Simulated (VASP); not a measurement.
The system is K2LiAlH6.

```
CELL_PARAMETERS angstrom
0.00000 3.91493 3.91493
3.91493 0.00000 3.91493
3.91493 3.91493 0.00000
ATOMIC_POSITIONS crystal
K 0.75000 0.75000 0.75000
K 0.25000 0.25000 0.25000
Li 0.50000 0.50000 0.50000
Al 0.00000 0.00000 0.00000
H 0.77144 0.22856 0.22856
H 0.77144 0.22856 0.77144
H 0.22856 0.77144 0.77144
H 0.22856 0.77144 0.22856
H 0.22856 0.22856 0.77144
H 0.77144 0.77144 0.22856
```

The cell comes from a database or a generator and needn't be the stable form of this composition.

```yaml
Program: VASP 6.6.1
Task: relaxation of cell and atoms
Functional: PBE
Dispersion: D3(BJ)
Potentials_or_basis: VASP PAW PBE potentials, release 64 (K_sv, Li_sv, Al, H)
Cutoff: 600 eV
k_mesh: 6 × 6 × 6
Occupations: gaussian, width 0.02 eV
Spin: no spin polarisation
```

At the start: pressure -1.7 GPa; volume 12.00 Å³/atom.

How do energy, volume and symmetry change on relaxing?

Over 6 steps the energy falls by 3.9 meV/atom and the volume is 11.32 Å³/atom (-5.7 %); space group Fm-3m (No. 225, to 0.05 Å).

The path:
```tsv
step	energy change (eV)	largest force (eV/Å)	pressure (GPa)	volume (Å³)
1	0.0000	0.0037	-1.75	120.01
2	-0.0199	0.0525	-1.07	117.75
3	-0.0305	0.1341	-0.05	114.69
4	-0.0359	0.0797	-0.03	114.09
5	-0.0388	0.0138	-0.01	113.05
6	-0.0389	0.0010	-0.01	113.19
```

Final structure:
```yaml
crystal:
  lattice:
    - [0.00000, 3.83942, 3.83942]
    - [3.83942, 0.00000, 3.83942]
    - [3.83942, 3.83942, 0.00000]
  atoms:
    - { symbol: K, position: [0.75000, 0.75000, 0.75000] }
    - { symbol: K, position: [0.25000, 0.25000, 0.25000] }
    - { symbol: Li, position: [0.50000, 0.50000, 0.50000] }
    - { symbol: Al, position: [0.00000, 0.00000, 0.00000] }
    - { symbol: H, position: [0.76884, 0.23116, 0.23116] }
    - { symbol: H, position: [0.76884, 0.23116, 0.76884] }
    - { symbol: H, position: [0.23116, 0.76884, 0.76884] }
    - { symbol: H, position: [0.23116, 0.76884, 0.23116] }
    - { symbol: H, position: [0.23116, 0.23116, 0.76884] }
    - { symbol: H, position: [0.76884, 0.76884, 0.23116] }
```

Caveat: the cutoff is under 1.25 times the usual one of these potentials, so pressure, stress and relaxed cells hold a basis-set (Pulay) error.

The PBE+D3(BJ) cell relaxation behind this (10 atoms in its input) needed 11 min (wall time) on one MPI rank of Intel Xeon Platinum 8488C (Sapphire Rapids). Launch command: `mpirun -np 1 vasp_std > vasp.out`. The host was shared with other jobs.
